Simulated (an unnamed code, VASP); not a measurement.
**Na16Ti2Si29O70 (glassy 74SiO2-21Na2O-5TiO2 (mol %)) in two plane-wave programs**

One calculation is typed for both programs; each brings its own data sets. How far apart do they land? Of the first pair: The structure shown is the start of the unnamed-code relaxation below; VASP solves that cell, so the two are compared at the walk's first step.

Main program and level: unnamed code; plane waves, with VASP 6.6.1 beside it; revPBE.

**1. The starting structure**

The cell holds 117 atoms: 29 Si, 16 Na, 2 Ti and 70 O. Cell: a = 11.774 Å, b = 11.774 Å, c = 11.774 Å, α = 90.0°, β = 90.0°, γ = 90.0°. As first built, before any earlier steps moved the atoms or strained the cell (in the runner's words): 117 atoms (29 Si, 16 Na, 2 Ti, 70 O) placed at random at 2.42 g/cm^3, melted at 4000 K for 10 ps at fixed volume with the Morse and Coulomb pair potential with partial charges (Pedone, Malavasi, Menziani, Cormack and Segre, J. Phys. Chem. B 110, 11780 (2006)). Quenched from 4000 K to 300 K at 8 K/ps and fixed volume, held 10 ps at zero pressure, then minimised at fixed cell.

**2. The unnamed code: relaxation, revPBE**

The unnamed code runs on its default PAW (the set named soft_2) files.

The two programs are compared at the cell with which this relaxation starts, whose forces are those of its first step.

Contents of input.yaml:

```yaml
crystal:
  lattice:
    - [11.77391, 0.0, 0.0]
    - [0.0, 11.77391, 0.0]
    - [0.0, 0.0, 11.77391]
  atoms:
    - { symbol: Si, position: [0.26874, 0.97354, 0.16403] }
    - { symbol: Si, position: [0.57297, 0.56437, 0.39304] }
    - { symbol: Si, position: [0.7811, 0.63945, 0.10448] }
    - { symbol: Si, position: [0.74815, 0.20479, 0.57994] }
    - { symbol: Si, position: [0.79276, 0.46574, 0.51745] }
    - { symbol: Si, position: [0.95432, 0.40158, 0.89542] }
    - { symbol: Si, position: [0.97286, 0.14834, 0.859] }
    - { symbol: Si, position: [0.77723, 0.06798, 0.1793] }
    - { symbol: Si, position: [0.44296, 0.65675, 0.60961] }
    - { symbol: Si, position: [0.06134, 0.28058, 0.35301] }
    - { symbol: Si, position: [0.86422, 0.95274, 0.57708] }
    - { symbol: Si, position: [0.77915, 0.56333, 0.76714] }
    - { symbol: Si, position: [0.53784, 0.48973, 0.79392] }
    - { symbol: Si, position: [0.48984, 0.37678, 0.21993] }
    - { symbol: Si, position: [0.01581, 0.94164, 0.17777] }
    - { symbol: Si, position: [0.52656, 0.9145, 0.60204] }
    - { symbol: Si, position: [0.05315, 0.51096, 0.4648] }
    - { symbol: Si, position: [0.16125, 0.56933, 0.91571] }
    - { symbol: Si, position: [0.99428, 0.75814, 0.97957] }
    - { symbol: Si, position: [0.3963, 0.14209, 0.31417] }
    - { symbol: Si, position: [0.30163, 0.90793, 0.90048] }
    - { symbol: Si, position: [0.36385, 0.42152, 0.9884] }
    - { symbol: Si, position: [0.62856, 0.05938, 0.40853] }
    - { symbol: Si, position: [0.83191, 0.82579, 0.80556] }
    - { symbol: Si, position: [0.6795, 0.86803, 0.02259] }
    - { symbol: Si, position: [0.53486, 0.9788, 0.85294] }
    - { symbol: Si, position: [0.71062, 0.18198, 0.84682] }
    - { symbol: Si, position: [0.3194, 0.09286, 0.57011] }
    - { symbol: Si, position: [0.17973, 0.65529, 0.65995] }
    - { symbol: Na, position: [0.9296, 0.03143, 0.38469] }
[... 81 atom lines left out ...]
    - { symbol: O, position: [0.51343, 0.06952, 0.33697] }
    - { symbol: O, position: [0.5076, 0.47812, 0.3085] }
    - { symbol: O, position: [0.49576, 0.57933, 0.50789] }
    - { symbol: O, position: [0.02081, 0.87224, 0.29167] }
    - { symbol: O, position: [0.58776, 0.68404, 0.34157] }
    - { symbol: O, position: [0.8307, 0.65592, 0.22596] }
kpoints:
  mp_grid: { grid: [1, 1, 1] }
hamiltonian:
  xc: revpbe
scf:
  occupations: { method: gaussian, width: 0.05 }
output:
  forces: true
relax:
  f_tol: 0.05
  max_steps: 150
  cell: {}
```

Run with:

```sh
> dft run input.yaml --threads 4 --pin off --max-ram 8192MiB --backend cpu --events-out ev --progress --plain --runs-dir out
```

Numbers of over 12 decimals in the logs are rounded to 6 here.

The log of the run:

```text
Engine: dft, x86_64-unknown-linux-gnu
Pseudopotentials: kind: paw
Pseudopotential: Si, paw, valence charge 4, recommended cutoff 420 eV (normal), Si.paw
Pseudopotential: Na, paw, valence charge 9, recommended cutoff 420 eV (normal), Na.paw
Pseudopotential: Ti, paw, valence charge 12, recommended cutoff 420 eV (normal), Ti.paw
Pseudopotential: O, paw, valence charge 6, recommended cutoff 420 eV (normal), O.paw
Functional definition: revPBE
  parameter kappa = 1.245
  parameter beta = 0.066725
  exchange = pbe_x(kappa = kappa, mu = beta*pi^2/3)
  correlation = pbe_c(beta = beta)
Crystal: 117 atoms, lattice volume = 1632.158 Å³
Basis set: ecut = 420 eV, 31919 PW (Γ), exchange–correlation on 160×160×160 points (8 copies of the dense FFT grid, shifted against one another)
Bands: 469, of which v1, the nominal top of the filled ones, is band 352 counted from 1 (351 counted from 0)
Symmetry: 1 space group operations
Space group: P1 (ITA 1), of the structure as read, at distance tolerance 1.2e-4 Å
k-points: 1
Non-local potential: Si, projectors of the file, l = 0: 2, l = 1: 2, l = 2: 2
Non-local potential: Na, projectors of the file, l = 0: 3, l = 1: 2, l = 2: 1
Non-local potential: Ti, projectors of the file, l = 0: 3, l = 1: 2, l = 2: 3, l = 3: 1
Non-local potential: O, projectors of the file, l = 0: 2, l = 1: 2, l = 2: 1
PAW form: soft (Blöchl's): semilocal exchange-correlation on the pseudo side does not see the compensation charge
PAW frozen core: Si, regenerated for the run's functional, and the local potential with it (the file was generated under x = pbe(κ = 0.804, μ = 0.219515), c = pbe(β = 0.066725))
PAW frozen core: Na, regenerated for the run's functional, and the local potential with it (the file was generated under x = pbe(κ = 0.804, μ = 0.219515), c = pbe(β = 0.066725))
PAW frozen core: Ti, regenerated for the run's functional, and the local potential with it (the file was generated under x = pbe(κ = 0.804, μ = 0.219515), c = pbe(β = 0.066725))
PAW frozen core: O, regenerated for the run's functional, and the local potential with it (the file was generated under x = pbe(κ = 0.804, μ = 0.219515), c = pbe(β = 0.066725))
PAW one-centre angular grid: Si, 110 points (default); XC on 64 Gauss nodes
PAW one-centre angular grid: Na, 110 points (default); XC on 64 Gauss nodes
PAW one-centre angular grid: Ti, 590 points (default); XC on 64 Gauss nodes
PAW one-centre angular grid: O, 110 points (default); XC on 64 Gauss nodes
Initial density: superposition of atomic densities (neutral atoms: chi_scale 0, normalization atom), corrected by the library's trained network
Initial wavefunctions: pseudopotential atomic-orbital guess
Functional: x = revpbe(κ = 1.245, μ = 0.219515), c = pbe(β = 0.066725)
SCF iter   1: F=—  HF=-87250.114958 eV  |F-HF|=—  |Δ(HF+E_count)|=         —  Δρ=3.92e-3  dr2=3.41e-1  ethr=1.77e-3  ⟨swp⟩=5.0  Hψ=1877  notcnv=0  defer=99
preconditioner: auto → Resta (q_TF=auto, 2.372 Å⁻¹)  ε∞=2.8  [insulator: Δε(μ)=1.749 eV  Ē_g=17.682 eV  σ=0.050 eV  W_gap=1.00  n_scr=364 (ndim 8)  ℏωp=23.5 eV  f_vac=0.189  D(μ)=0.00/eV (n_scr^D=0)  ε∞_Penn≈2.8]
SCF iter   2: F=—  HF=-87250.073207 eV  |F-HF|=—  |Δ(HF+E_count)|=   4.18e-2  Δρ=2.10e-3  dr2=6.86e-2  ethr=4.85e-5  ⟨swp⟩=2.0  Hψ=765  notcnv=0  defer=109
SCF iter   3: F=—  HF=-87250.072263 eV  |F-HF|=—  |Δ(HF+E_count)|=   9.45e-4  Δρ=1.01e-3  dr2=2.89e-2  ethr=9.74e-6  ⟨swp⟩=2.0  Hψ=720  notcnv=0  defer=109
SCF iter   4: F=—  HF=-87250.072875 eV  |F-HF|=—  |Δ(HF+E_count)|=   6.13e-4  Δρ=8.00e-4  dr2=1.46e-2  ethr=4.11e-6  ⟨swp⟩=2.0  Hψ=720  notcnv=0  defer=109
SCF iter   5: F=—  HF=-87250.071022 eV  |F-HF|=—  |Δ(HF+E_count)|=   1.85e-3  Δρ=2.12e-4  dr2=8.47e-4  ethr=2.07e-6  ⟨swp⟩=2.0  Hψ=719  notcnv=0  defer=109
SCF iter   6: F=—  HF=-87250.071386 eV  |F-HF|=—  |Δ(HF+E_count)|=   3.65e-4  Δρ=1.14e-4  dr2=2.35e-4  ethr=1.20e-7  ⟨swp⟩=2.0  Hψ=720  notcnv=0  defer=109
SCF iter   7: F=—  HF=-87250.071466 eV  |F-HF|=—  |Δ(HF+E_count)|=   7.97e-5  Δρ=5.34e-5  dr2=5.68e-5  ethr=3.34e-8  ⟨swp⟩=2.0  Hψ=712  notcnv=0  defer=109
SCF iter   8: F=—  HF=-87250.071474 eV  |F-HF|=—  |Δ(HF+E_count)|=   8.16e-6  Δρ=2.38e-5  dr2=9.28e-6  ethr=8.07e-9  ⟨swp⟩=2.0  Hψ=821  notcnv=0  defer=109
SCF iter   9: F=—  HF=-87250.071480 eV  |F-HF|=—  |Δ(HF+E_count)|=   5.84e-6  Δρ=8.65e-6  dr2=1.19e-6  ethr=1.32e-9  ⟨swp⟩=2.0  Hψ=694  notcnv=0  defer=109
SCF iter  10: F=—  HF=-87250.071482 eV  |F-HF|=—  |Δ(HF+E_count)|=   2.30e-6  Δρ=3.97e-6  dr2=2.40e-7  ethr=1.68e-10  ⟨swp⟩=2.0  Hψ=686  notcnv=0  defer=109
SCF iter  11: F=-87250.071483 eV  HF=-87250.071483 eV  |F-HF|=3.56e-8  |Δ(HF+E_count)|=   2.06e-7  Δρ=1.39e-6  dr2=3.00e-8  ethr=1.42e-11  ⟨swp⟩=4.0  Hψ=1402  notcnv=0
SCF 1 converged in 11 iterations: F = -87250.071483 eV  dr2 = 3.00e-8
[...]
- { symbol: Si, position: [0.883521, 0.946770, 0.586233] }
    - { symbol: Si, position: [0.765122, 0.561001, 0.770428] }
    - { symbol: Si, position: [0.528484, 0.499767, 0.801000] }
    - { symbol: Si, position: [0.485609, 0.374026, 0.209743] }
    - { symbol: Si, position: [0.012982, 0.939284, 0.175436] }
    - { symbol: Si, position: [0.520762, 0.909838, 0.588776] }
    - { symbol: Si, position: [0.047456, 0.518668, 0.469196] }
    - { symbol: Si, position: [0.153290, 0.562370, 0.918093] }
    - { symbol: Si, position: [0.985674, 0.741445, 0.983614] }
    - { symbol: Si, position: [0.395948, 0.142684, 0.321388] }
    - { symbol: Si, position: [0.317608, 0.932405, 0.903103] }
    - { symbol: Si, position: [0.362348, 0.434511, 0.996348] }
    - { symbol: Si, position: [0.626672, 0.056257, 0.403676] }
    - { symbol: Si, position: [0.846683, 0.815406, 0.810335] }
    - { symbol: Si, position: [0.692541, 0.858445, 0.013663] }
    - { symbol: Si, position: [0.553782, 0.964504, 0.840118] }
    - { symbol: Si, position: [0.729439, 0.171330, 0.839704] }
    - { symbol: Si, position: [0.331001, 0.105433, 0.578698] }
    - { symbol: Si, position: [0.187165, 0.653689, 0.662407] }
    - { symbol: Na, position: [0.913747, 0.040953, 0.378914] }
    - { symbol: Na, position: [0.469228, 0.698916, 0.967317] }
    - { symbol: Na, position: [0.141462, 0.993005, 0.403278] }
    - { symbol: Na, position: [0.206738, 0.212405, 0.089123] }
    - { symbol: Na, position: [0.971668, 0.233651, 0.122113] }
    - { symbol: Na, position: [0.940938, 0.737583, 0.396941] }
    - { symbol: Na, position: [0.458210, 0.226593, 0.825045] }
    - { symbol: Na, position: [0.407912, 0.362300, 0.581200] }
    - { symbol: Na, position: [0.944115, 0.499761, 0.233027] }
    - { symbol: Na, position: [0.431701, 0.785138, 0.304368] }
    - { symbol: Na, position: [0.136000, 0.721633, 0.223345] }
    - { symbol: Na, position: [0.738311, 0.310635, 0.319393] }
    - { symbol: Na, position: [0.218573, 0.192105, 0.836465] }
    - { symbol: Na, position: [0.718831, 0.782984, 0.361401] }
    - { symbol: Na, position: [0.234514, 0.451385, 0.281154] }
    - { symbol: Na, position: [0.040083, 0.216646, 0.589055] }
    - { symbol: Ti, position: [0.732247, 0.342826, 0.055648] }
    - { symbol: Ti, position: [0.133213, 0.953237, 0.688749] }
    - { symbol: O, position: [0.432269, 0.011995, 0.584628] }
    - { symbol: O, position: [0.850114, 0.123384, 0.868692] }
    - { symbol: O, position: [0.256601, 0.523439, 0.993391] }
    - { symbol: O, position: [0.100377, 0.670664, 0.992301] }
    - { symbol: O, position: [0.221322, 0.977140, 0.817417] }
    - { symbol: O, position: [0.970324, 0.781904, 0.850873] }
    - { symbol: O, position: [0.334533, 0.304834, 0.960574] }
    - { symbol: O, position: [0.043215, 0.086386, 0.748243] }
    - { symbol: O, position: [0.633503, 0.075079, 0.863617] }
    - { symbol: O, position: [0.654413, 0.531904, 0.841982] }
    - { symbol: O, position: [0.885713, 0.656590, 0.023125] }
    - { symbol: O, position: [0.967450, 0.296178, 0.793905] }
    - { symbol: O, position: [0.399814, 0.450621, 0.133793] }
    - { symbol: O, position: [0.766000, 0.196388, 0.136088] }
    - { symbol: O, position: [0.052328, 0.161774, 0.402945] }
    - { symbol: O, position: [0.904953, 0.030275, 0.175203] }
    - { symbol: O, position: [0.220106, 0.024570, 0.578268] }
    - { symbol: O, position: [0.301375, 0.999368, 0.030176] }
    - { symbol: O, position: [0.063243, 0.457597, 0.919308] }
    - { symbol: O, position: [0.129241, 0.010870, 0.157818] }
    - { symbol: O, position: [0.727299, 0.044980, 0.308829] }
    - { symbol: O, position: [0.595049, 0.334868, 0.144063] }
    - { symbol: O, position: [0.747304, 0.520709, 0.639748] }
    - { symbol: O, position: [0.792942, 0.871417, 0.925514] }
[...]
- { symbol: O, position: [0.100035, 0.580729, 0.583269] }
    - { symbol: O, position: [0.184591, 0.592485, 0.787693] }
    - { symbol: O, position: [0.517622, 0.083167, 0.331984] }
    - { symbol: O, position: [0.511147, 0.442898, 0.329101] }
    - { symbol: O, position: [0.495476, 0.552712, 0.520179] }
    - { symbol: O, position: [0.019903, 0.876016, 0.293988] }
    - { symbol: O, position: [0.573151, 0.669512, 0.340754] }
    - { symbol: O, position: [0.827313, 0.664999, 0.241534] }
```

Run time: 4.4 min. Hardware: 4 threads of Intel Xeon 6975P-C (Granite Rapids), shared host; peak memory 2.5 GiB.

**3. VASP: single point, revPBE, start cell, pair 1**

The same cell, functional, mesh and smearing now go to VASP, with its own data sets.

Lines of VASP's logs that name or quote its potential files are left out.

Contents of INCAR:

```
SYSTEM = Na16Ti2Si29O70
PREC = Accurate
ENCUT = 520
EDIFF = 1E-06
NELM = 120
ISMEAR = 0
SIGMA = 0.05
LREAL = Auto
ALGO = Normal
GGA = RE
NBANDS = 432
LASPH = .TRUE.
LORBIT = 11
LWAVE = .FALSE.
LCHARG = .FALSE.
ISIF = 2
GGA_COMPAT = .FALSE.
EFERMI = MIDGAP
NCORE = 4
```

Contents of POSCAR:

```
Na16Ti2Si29O70
1.0
   11.7739100000      0.0000000000      0.0000000000
    0.0000000000     11.7739100000      0.0000000000
    0.0000000000      0.0000000000     11.7739100000
Si Na Ti O
29 16 2 70
Direct
    0.2687382526      0.9735423491      0.1640321694
    0.5729702367      0.5643664679      0.3930385063
    0.7810999065      0.6394477281      0.1044767626
    0.7481541816      0.2047917812      0.5799432814
    0.7927612832      0.4657416270      0.5174491736
    0.9543218863      0.4015828217      0.8954204678
    0.9728628807      0.1483364490      0.8590009606
    0.7772269365      0.0679808152      0.1793032221
    0.4429624483      0.6567486927      0.6096105712
    0.0613390114      0.2805779898      0.3530093232
    0.8642158807      0.9527421222      0.5770810207
    0.7791464348      0.5633302786      0.7671368305
    0.5378417195      0.4897268622      0.7939163795
    0.4898372758      0.3767822244      0.2199269402
    0.0158061341      0.9416413069      0.1777659248
    0.5265625438      0.9144965436      0.6020429917
    0.0531514170      0.5109602502      0.4647988646
    0.1612463489      0.5693265873      0.9157110934
    0.9942831226      0.7581423673      0.9795726314
    0.3962999547      0.1420938329      0.3141692097
    0.3016330174      0.9079311800      0.9004825075
    0.3638468444      0.4215167264      0.9883972274
    0.6285592467      0.0593770464      0.4085303863
    0.8319071574      0.8257919417      0.8055607695
    0.6795023913      0.8680293972      0.0225923249
    0.5348605518      0.9787997360      0.8529367050
    0.7106220448      0.1819786290      0.8468214892
    0.3194011165      0.0928578527      0.5701079760
    0.1797278899      0.6552878356      0.6599506876
    0.9295977292      0.0314339077      0.3846895381
[... 81 atom lines left out ...]
    0.5134318166      0.0695181125      0.3369738685
    0.5075968816      0.4781164456      0.3085041418
    0.4957571444      0.5793317598      0.5078941490
    0.0208087203      0.8722421014      0.2916703117
    0.5877571682      0.6840378430      0.3415687737
    0.8307011010      0.6559163438      0.2259572224
```

Contents of KPOINTS:

```
Automatic mesh
0
Gamma
1 1 1
0 0 0
```

PAW data sets: Si, Na_pv, Ti_sv and O (PBE family, release 64).

Run with:

```sh
> mpirun -np 16 vasp_gam
```

The log of the run:

```text
[banner, memory and clock lines left out]
running   16 mpi-ranks, on    1 nodes
[...]
|                                                                             |
|               ----> ADVICE to this user running VASP <----                  |
|                                                                             |
|     You enforced a specific xc type in the INCAR file but a different       |
|     [... a line on the potential file left out ...]
|     I HOPE YOU KNOW WHAT YOU ARE DOING!                                     |
|                                                                             |

 LDA part: xc-table for (Slater+PW92), standard interpolation
 POSCAR, INCAR and KPOINTS ok, starting setup
[...]
entering main loop
       N       E                     dE             d eps       ncg     rms          rms(c)
DAV:   1     0.941518649947E+04    0.94152E+04   -0.35822E+05   872   0.173E+03
DAV:   2     0.555852877757E+03   -0.88593E+04   -0.82928E+04   968   0.483E+02
DAV:   3    -0.848391834376E+03   -0.14042E+04   -0.13721E+04   960   0.210E+02
DAV:   4    -0.939502170347E+03   -0.91110E+02   -0.90116E+02  1104   0.570E+01
[...]
DAV:  20    -0.802818938674E+03   -0.11803E-05   -0.20605E-05  1080   0.128E-02    0.909E-03
DAV:  21    -0.802818938912E+03   -0.23813E-06   -0.12285E-05  1016   0.978E-03    0.644E-03
DAV:  22    -0.802818938636E+03    0.27589E-06   -0.45602E-06   960   0.465E-03
   1 F= -.80281894E+03 E0= -.80281894E+03  d E =-.144389E-68
```

From OUTCAR (step 3):

```text
  FREE ENERGIE OF THE ION-ELECTRON SYSTEM (eV)
  ---------------------------------------------------
  free  energy   TOTEN  =      -802.8189386358 eV

  energy  without entropy=     -802.8189386358  energy(sigma->0) =     -802.81893864
```

This run has no spin polarisation, so a moment on Ti, if there is one, isn't seen.

**4. Comparison**

Known differences besides the potentials themselves: the data sets hold 704 valence electrons in the unnamed code (on its default PAW (the set named soft_2) files) and 672 in VASP; the cutoff is 420 eV in the unnamed code and 520 eV in VASP (PREC = Accurate, projectors in real space); the unnamed code makes its cores anew for this functional, VASP keeps those of its PBE data sets. Total energies have different zeros and are not compared.

Forces on 10 of the 117 atoms, those with the largest forces and the largest differences (eV/Å; atoms numbered as in POSCAR):

| atom | unnamed code x, y, z | VASP x, y, z |
| --- | --- | --- |
| Si13 | -0.300, -0.262, -1.779 | -0.304, -0.185, -1.695 |
| Si19 | -2.702, -0.567, 0.074 | -2.670, -0.556, 0.086 |
| Si21 | 1.399, -0.744, 0.054 | 1.376, -0.647, 0.092 |
| Si22 | 0.229, -0.856, -1.361 | 0.258, -0.770, -1.307 |
| Si27 | 2.338, -1.126, -0.559 | 2.299, -1.140, -0.580 |
| O62 | 0.418, -2.378, 1.621 | 0.431, -2.402, 1.639 |
| O81 | 0.381, 1.581, -1.740 | 0.398, 1.595, -1.779 |
| O83 | 1.827, 0.476, -2.050 | 1.852, 0.478, -2.072 |
| O89 | 1.709, -0.185, 2.174 | 1.749, -0.187, 2.226 |
| O117 | 0.484, 0.347, 2.253 | 0.504, 0.364, 2.308 |

The forces differ by 24 meV/Å r.m.s., which is 2.7 % of the r.m.s. force of 0.866 eV/Å (both taken over all components).

(Continued in part 2 of 2.)

[Lines on the potential files, build, host, timing and source positions are cut from VASP's logs without a mark.]

[Logs are printed without paths, hosts, clocks, repeated set-up lines and the standing remarks that a program may print on its own settings, such as how far it seeks lower states.]

[Hosts, paths, dates, database ids (printed as entryN), source tags and the programs' standing remarks are cut or masked in the printed files.]

[VASP runs that did not converge can be left out without a line of their own.]
